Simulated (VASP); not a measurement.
# BiClO (P4/nmm) in VASP: notebook

Runs on BiClO. Level: r2SCAN. Tasks: single point.

All numbers are computed with VASP 6.6.1; they aren't measurements. Logs are shortened: lines on timing, memory, paths and dates and some standing lists are left out, and cuts for length are marked.

### Step 1. The cell of the first run

The structure is tetragonal, space group P4/nmm (No. 129). The conventional cell has a = 3.893 Å, b = 3.893 Å, c = 7.493 Å, α = 90.00°, β = 90.00°, γ = 90.00°. Bi (site symmetry 4mm) has 4 O at 2.32 Å and 4 Cl at 3.06 Å within 3.1 Å. Cl (site symmetry 4mm) has 6 Bi at 3.06 to 3.85 Å and 4 O at 3.24 Å and 8 Cl at 3.59 to 3.89 Å within 4.0 Å. O (site symmetry -4m2) has 4 Bi at 2.32 Å and 4 O at 2.75 Å within 3.1 Å.

### Step 2. Single point, r2SCAN

The input, POSCAR:

```
BiClO
1.0
    3.8933967000      0.0000000000      0.0000000000
    0.0000000000      3.8933967000      0.0000000000
    0.0000000000      0.0000000000      7.4931887500
Bi Cl O
2 2 2
Direct
    0.0000000000      0.5000000000      0.8323026700
    0.5000000000      0.0000000000      0.1676973300
    0.5000000000      0.0000000000      0.6535783700
    0.0000000000      0.5000000000      0.3464216300
    0.0000000000      0.0000000000      0.0000000000
    0.5000000000      0.5000000000      0.0000000000
```

The input, INCAR.step1:

```
SYSTEM = BiClO
PREC     = Accurate       ! precision mode
ENCUT    = 520            ! plane-wave cutoff, eV
ISMEAR   = 0              ! smearing method
SIGMA    = 0.1            ! smearing width, eV
LREAL    = .FALSE.        ! projectors in reciprocal space
LASPH    = .TRUE.         ! aspherical terms in the spheres
NELM     = 100            ! most SCF steps
NBANDS   = 37             ! bands
GGA      = PE             ! functional
ALGO     = Normal         ! electronic algorithm
EDIFF    = 1E-4           ! SCF threshold, eV
LWAVE    = .TRUE.         ! write WAVECAR
LCHARG   = .FALSE.        ! write CHGCAR
```

The input, INCAR.step2:

```
SYSTEM = BiClO
PREC     = Accurate       ! precision mode
ENCUT    = 520            ! plane-wave cutoff, eV
EDIFF    = 1E-7           ! SCF threshold, eV
ISMEAR   = 0              ! smearing method
SIGMA    = 0.1            ! smearing width, eV
LREAL    = .FALSE.        ! projectors in reciprocal space
LASPH    = .TRUE.         ! aspherical terms in the spheres
NELM     = 100            ! most SCF steps
ALGO     = Normal         ! electronic algorithm
ISIF     = 2              ! what is computed and relaxed
LWAVE    = .FALSE.        ! write WAVECAR
LCHARG   = .TRUE.         ! write CHGCAR
METAGGA  = R2SCAN         ! meta-GGA
LMIXTAU  = .TRUE.       
LELF     = .TRUE.         ! ELF
LVHAR    = .TRUE.       
NBANDS   = 37             ! bands
ISTART   = 1
```

The input, KPOINTS:

```
regular mesh
0
G
  6 6 4
  0 0 0
```

Potentials or basis: VASP PAW PBE potentials, release 64 (Bi_d, Cl, O).

The run is started by

```bash
cat potpaw_PBE.64/Bi_d/POTCAR potpaw_PBE.64/Cl/POTCAR potpaw_PBE.64/O/POTCAR > POTCAR
cp INCAR.step1 INCAR
mpirun -np 1 vasp_std > vasp.out
cp INCAR.step2 INCAR
mpirun -np 1 vasp_std > vasp.out
```

OUTCAR:

```text
SYSTEM = BiClO
   PREC = Accurate
   ENCUT = 520
   EDIFF = 1E-7
   ISMEAR = 0
   LREAL = .FALSE.
   LASPH = .TRUE.
   NELM = 100
   ISIF = 2
   METAGGA = R2SCAN
   ISTART = 1

 ion  position               nearest neighbor table
   1  0.000  0.500  0.832-   5 2.32   6 2.32   5 2.32   6 2.32   3 3.06   3 3.06   3 3.06   3 3.06
                             2 3.73   2 3.73   2 3.73   2 3.73
   2  0.500  0.000  0.168-   5 2.32   6 2.32   6 2.32   5 2.32   4 3.06   4 3.06   4 3.06   4 3.06
                             1 3.73   1 3.73   1 3.73   1 3.73
   3  0.500  0.000  0.654-   1 3.06   1 3.06   1 3.06   1 3.06
   4  0.000  0.500  0.346-   2 3.06   2 3.06   2 3.06   2 3.06
   5  0.000  0.000  0.000-   1 2.32   2 2.32   1 2.32   2 2.32
   6  0.500  0.500  0.000-   1 2.32   2 2.32   2 2.32   1 2.32

  LATTYP: Found a simple tetragonal cell.
 ALAT       =     3.8933967000
 C/A-ratio  =     1.9245890741

  Lattice vectors:

 A1 = (   3.8933967000,   0.0000000000,   0.0000000000)
 A2 = (   0.0000000000,   3.8933967000,   0.0000000000)
 A3 = (   0.0000000000,   0.0000000000,   7.4931887500)

Analysis of symmetry for initial positions (statically):
=====================================================================
 Subroutine PRICEL returns:
 Original cell was already a primitive cell.

 Routine SETGRP: Setting up the symmetry group for a
 simple tetragonal supercell.

 Subroutine GETGRP returns: Found 16 space group operations
 (whereof  8 operations were pure point group operations)
 out of a pool of 16 trial point group operations.

The static configuration has the point symmetry D_2d.
 The point group associated with its full space group is D_4h.

Analysis of symmetry for dynamics (positions and initial velocities):
=====================================================================
 Subroutine PRICEL returns:
 Original cell was already a primitive cell.

 Routine SETGRP: Setting up the symmetry group for a
 simple tetragonal supercell.

 Subroutine GETGRP returns: Found 16 space group operations
 (whereof  8 operations were pure point group operations)
 out of a pool of 16 trial point group operations.

The dynamic configuration has the point symmetry D_2d.
 The point group associated with its full space group is D_4h.

 Subroutine INISYM returns: Found 16 space group operations
 (whereof  8 operations are pure point group operations),
 and found     1 'primitive' translations

----------------------------------------------------------------------------------------

                                     Primitive cell

  volume of cell :     113.5858

  direct lattice vectors                    reciprocal lattice vectors
     3.893396700  0.000000000  0.000000000     0.256845135  0.000000000  0.000000000
     0.000000000  3.893396700  0.000000000     0.000000000  0.256845135  0.000000000
     0.000000000  0.000000000  7.493188750     0.000000000  0.000000000  0.133454532

  length of vectors
     3.893396700  3.893396700  7.493188750     0.256845135  0.256845135  0.133454532

  position of ions in fractional coordinates (direct lattice)
     0.000000000  0.500000000  0.832302670
     0.500000000  0.000000000  0.167697330
     0.500000000  0.000000000  0.653578370
     0.000000000  0.500000000  0.346421630
     0.000000000  0.000000000  0.000000000
     0.500000000  0.500000000  0.000000000

  ion indices of the primitive-cell ions
   primitive index   ion index
                 1           1
                 2           2
                 3           3
                 4           4
                 5           5
                 6           6

----------------------------------------------------------------------------------------

 KPOINTS: regular mesh

Automatic generation of k-mesh.
 Grid dimensions read from file:
 generate k-points for:    6    6    4

 Generating k-lattice:

  Cartesian coordinates                     Fractional coordinates (reciprocal lattice)
     0.042807522  0.000000000  0.000000000     0.166666667  0.000000000  0.000000000
     0.000000000  0.042807522  0.000000000     0.000000000  0.166666667  0.000000000
     0.000000000  0.000000000  0.033363633     0.000000000  0.000000000  0.250000000

  Length of vectors
     0.042807522  0.042807522  0.033363633

  Shift w.r.t. Gamma in fractional coordinates (k-lattice)
     0.000000000  0.000000000  0.000000000

 Subroutine IBZKPT returns following result:
 ===========================================

 Found     30 irreducible k-points:

 Following reciprocal coordinates:
            Coordinates               Weight
  0.000000  0.000000  0.000000      1.000000
  0.166667  0.000000  0.000000      4.000000
  0.333333  0.000000  0.000000      4.000000
  0.500000  0.000000  0.000000      2.000000
  0.166667  0.166667  0.000000      4.000000
  0.333333  0.166667  0.000000      8.000000
[... 16 lines left out ...]
  0.333333  0.000000  0.500000      4.000000
  0.500000  0.000000  0.500000      2.000000
 [... further k-points ...]
   k-points           NKPTS =     30   k-points in BZ     NKDIM =     30   number of bands    NBANDS=     37
   number of dos      NEDOS =    301   number of ions     NIONS =      6
   total plane-waves  NPLWV =  50400
   dimension x,y,z NGX =    30 NGY =   30 NGZ =   56
   dimension x,y,z NGXF=    60 NGYF=   60 NGZF=  112
   ions per type =               2   2   2
   NGX,Y,Z   is equivalent  to a cutoff of  12.81, 12.81, 12.42 a.u.
   NGXF,Y,Z  is equivalent  to a cutoff of  25.62, 25.62, 24.85 a.u.
 SYSTEM =  BiClO
   PREC   = accura    normal or accurate (medium, high low for compatibility)
   ISTART =      1    job   : 0-new  1-cont  2-samecut
   ICHARG =      0    charge: 1-file 2-atom 10-const
   ISPIN  =      1    spin polarized calculation?
   LNONCOLLINEAR =      F non collinear calculations
   LSORBIT =      F    spin-orbit coupling
   LASPH  =      T    aspherical Exc in radial PAW
   ENCUT  =  520.0 eV  38.22 Ry    6.18 a.u.   7.24  7.24 13.93*2*pi/ulx,y,z
   NELM   =    100;   NELMIN=  2; NELMDL=  0     # of ELM steps
   EDIFF  = 0.1E-06   stopping-criterion for ELM
   LREAL  =      F    real-space projection
   EDIFFG = 0.1E-05   stopping-criterion for IOM
   NSW    =      0    number of steps for IOM
   IBRION =     -1    ionic relax: 0-MD 1-quasi-New 2-CG
   NFREE  =      0    steps in history (QN), initial steepest desc. (CG)
   ISIF   =      2    stress and relaxation
   ISYM   =      2    0-nonsym 1-usesym 2-fastsym
   POTIM  = 0.5000    time-step for ionic-motion
   TEBEG  =    0.0;   TEEND  =   0.0 temperature during run
   PSTRESS=    0.0 pullay stress
   NELECT =      56.0000    total number of electrons
   NUPDOWN=      -1.0000    fix difference up-down
   EMIN   =  10.00;   EMAX   =-10.00  energy-range for DOS
   EFERMI =   0.00;   METHOD = LEGACY
   ISMEAR =     0;   SIGMA  =   0.10  broadening in eV -4-tet -1-fermi 0-gaus
   EFERMI_NEDOS =   21; number of points for ismear=-14 and -15
   IALGO  =     38    algorithm
   IMIX   =      4    mixing-type and parameters
     AMIX     =   0.40;   BMIX     =  1.00
     AMIX_MAG =   1.60;   BMIX_MAG =  1.00
  volume/ion in A,a.u.               =      18.93       127.75
  Fermi-wavevector in a.u.,A,eV,Ry     =   1.293291  2.443965 22.757118  1.672601
  Thomas-Fermi vector in A             =   2.424946
   LORBIT       =      0    0 simple, 1 ext, 2 COOP (PROOUT), +10 PAW based schemes
   METAGGA = R2SCAN    functional components
   LHFCALC =     F    Hartree Fock is set to
   AEXX    =    0.0000 exact exchange contribution
   IVDW    =     0    specifies the selected vdW correction
   LEPSILON=     F    determine dielectric tensor
   LRPA    =     F    only Hartree local field effects (RPA)
 non-spin polarized calculation
 Gauss-broadening in eV      SIGMA  =   0.10
  energy-cutoff  :      520.00
  volume of cell :      113.59
 maximum number of plane-waves:      3104
 NGX is ok and might be reduce to    30
   NGX = 15   NGY = 15   NGZ = 27

 number of electron      55.9999986 magnetization

 Free energy of the ion-electron system (eV)
  ---------------------------------------------------
  ext. energy  EPLUGINS =         0.00000000
  ---------------------------------------------------
  free energy    TOTEN  =      -149.50382422 eV

  energy without entropy =     -149.50382422  energy(sigma->0) =     -149.50382422

 E-fermi :   4.7080     XC(G=0): -10.7670

 val. band max:        4.1796917304   @ k =   0.3333   0.0000   0.5000
 cond. band min:       7.2317706370   @ k =   0.0000   0.0000   0.5000
 fundamental gap:      3.0520789066
 Fermi energy:         4.7080021117

 k-point     1 :       0.0000    0.0000    0.0000
  band No.  band energies     occupation
      1     -18.4275      2.00000
      2     -18.1784      2.00000
      3     -18.1784      2.00000
      4     -18.1778      2.00000
      5     -18.1636      2.00000
      6     -18.1314      2.00000
[... 29 lines left out ...]
     36      14.0489      0.00000
     37      14.3361      0.00000

 k-point     2 :       0.1667    0.0000    0.0000
  band No.  band energies     occupation
      1     -18.4175      2.00000
      2     -18.1777      2.00000
      3     -18.1773      2.00000
      4     -18.1759      2.00000
      5     -18.1533      2.00000
      6     -18.1466      2.00000
[... 29 lines left out ...]
     36      14.4236      0.00000
     37      14.5745      0.00000

 k-point     3 :       0.3333    0.0000    0.0000
  band No.  band energies     occupation
      1     -18.3925      2.00000
      2     -18.2613      2.00000
      3     -18.1709      2.00000
      4     -18.1701      2.00000
      5     -18.1534      2.00000
      6     -18.1481      2.00000
[... 29 lines left out ...]
     36      14.6138      0.00000
     37      15.0194      0.00000

 k-point     4 :       0.5000    0.0000    0.0000
  band No.  band energies     occupation
      1     -18.3448      2.00000
      2     -18.3448      2.00000
      3     -18.1617      2.00000
      4     -18.1617      2.00000
      5     -18.1609      2.00000
      6     -18.1609      2.00000
[... 29 lines left out ...]
     36      14.4904      0.00000
     37      14.8536      0.00000
[... 683 lines left out ...]
      1     -18.4175      2.00000
      2     -18.1777      2.00000
      3     -18.1775      2.00000
      4     -18.1758      2.00000
      5     -18.1529      2.00000
      6     -18.1466      2.00000
[... 29 lines left out ...]
     36      14.4766      0.00000
     37      15.9608      0.00000

 k-point    23 :       0.3333    0.0000    0.5000
  band No.  band energies     occupation
      1     -18.3925      2.00000
      2     -18.2613      2.00000
      3     -18.1713      2.00000
      4     -18.1701      2.00000
      5     -18.1537      2.00000
      6     -18.1483      2.00000
[... 29 lines left out ...]
     36      15.5753      0.00000
     37      15.6937      0.00000

 k-point    24 :       0.5000    0.0000    0.5000
  band No.  band energies     occupation
      1     -18.3448      2.00000
      2     -18.3448      2.00000
      3     -18.1618      2.00000
      4     -18.1618      2.00000
      5     -18.1613      2.00000
      6     -18.1613      2.00000
[... 29 lines left out ...]
     36      15.0872      0.00000
     37      15.8379      0.00000

 [... further k-points ...]
[... 5 lines left out ...]
  --------------------------------------------------------------------------------------
  -------------------------------------------------------------------------------------
  Total        0.4556317      0.4556317      0.4604267      0.0000000      0.0000000      0.0000000
  in kB        6.4268843      6.4268843      6.4945204      0.0000000      0.0000000      0.0000000
  external PRESSURE =       6.4494297 kB  Pullay stress =       0.0000000 kB

 VOLUME and BASIS-vectors are now :
 -----------------------------------------------------------------------------
  energy-cutoff  :      520.00
  volume of cell :      113.59
      direct lattice vectors                 reciprocal lattice vectors
     3.893396700  0.000000000  0.000000000     0.256845135  0.000000000  0.000000000
     0.000000000  3.893396700  0.000000000     0.000000000  0.256845135  0.000000000
     0.000000000  0.000000000  7.493188750     0.000000000  0.000000000  0.133454532

 POSITION                                       TOTAL-FORCE (eV/Angst)
 -----------------------------------------------------------------------------------
      0.00000      1.94670      6.23660         0.000000      0.000000     -0.055999
      1.94670      0.00000      1.25659         0.000000     -0.000000      0.055999
      1.94670      0.00000      4.89739         0.000000      0.000000     -0.037187
      0.00000      1.94670      2.59580         0.000000     -0.000000      0.037187
      0.00000      0.00000      0.00000         0.000000      0.000000      0.000000
      1.94670      1.94670      0.00000         0.000000     -0.000000      0.000000
 -----------------------------------------------------------------------------------
    total drift:                                0.000000      0.000000      0.000000

  FREE ENERGIE OF THE ION-ELECTRON SYSTEM (eV)
  ---------------------------------------------------
  free  energy   TOTEN  =      -149.5038242223 eV

  energy  without entropy=     -149.5038242223  energy(sigma->0) =     -149.50382422
```

It took 13 min on 1 thread of Intel Xeon 8259CL, shared host; peak memory 0.3 GiB.

What came out:

```yaml
Free_energy: -149.5038 eV
Pressure: 0.6 GPa
Largest_force: 0.056 eV/Å
Band_gap_on_the_k_mesh: 3.05 eV (least direct gap 3.45 eV)
```

Forces on the atoms (eV/Å):
```
Bi   0.000  0.000 -0.056
Bi   0.000  0.000  0.056
Cl   0.000  0.000 -0.037
Cl   0.000  0.000  0.037
O    0.000  0.000  0.000
O    0.000  0.000  0.000
```

Caveat: the PAW data sets were made with another functional, which shifts forces and pressure a little; spin-orbit coupling is left out, which moves the levels of the heavy elements. A k mesh can miss the band edges.

(Part 1 of 2 ends here.)
